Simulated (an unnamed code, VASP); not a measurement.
# PdPtAu in VASP and in the unnamed code

```
CELL_PARAMETERS angstrom
2.78600 0.00000 0.00000
-1.39300 2.41274 0.00000
0.00000 0.00000 6.90664
ATOMIC_POSITIONS crystal
Pd 0.00000 0.00000 0.33628
Pt 0.66667 0.33333 0.66068
Au 0.33333 0.66667 0.00304
```

Alike in both runs: functional PBEsol; k mesh 18 × 18 × 6; occupations gaussian, width 0.1 eV; no spin polarisation.

The unnamed code relaxed the structure, and its values are those at the end. VASP's run is a single point on that final structure, the one shown.

|  | VASP | unnamed code |
| --- | --- | --- |
| version | VASP 6.6.1 | unnamed code |
| potentials or method | VASP PAW PBE potentials, release 64 (Pd, Pt, Au) | scalar-relativistic, plane waves, PAW |
| plane-wave cutoff (eV) | 520 | 420 |
| valence electrons in the cell | 31 | 55 |

```csv
,VASP,unnamed code,unnamed code less VASP
gap on the k mesh at the Fermi level (eV),none,none,-
pressure (GPa),-0.3,0.0,+0.32
```

A gap of «none» marks a metal or a gap that the smearing closes. The two sets of potentials don't hold the same shells in valence.

Caveats: the PAW data sets were made with another functional, which shifts forces and pressure a little (VASP). The runs have no spin-orbit coupling, so splittings on Au, Pt are missing.
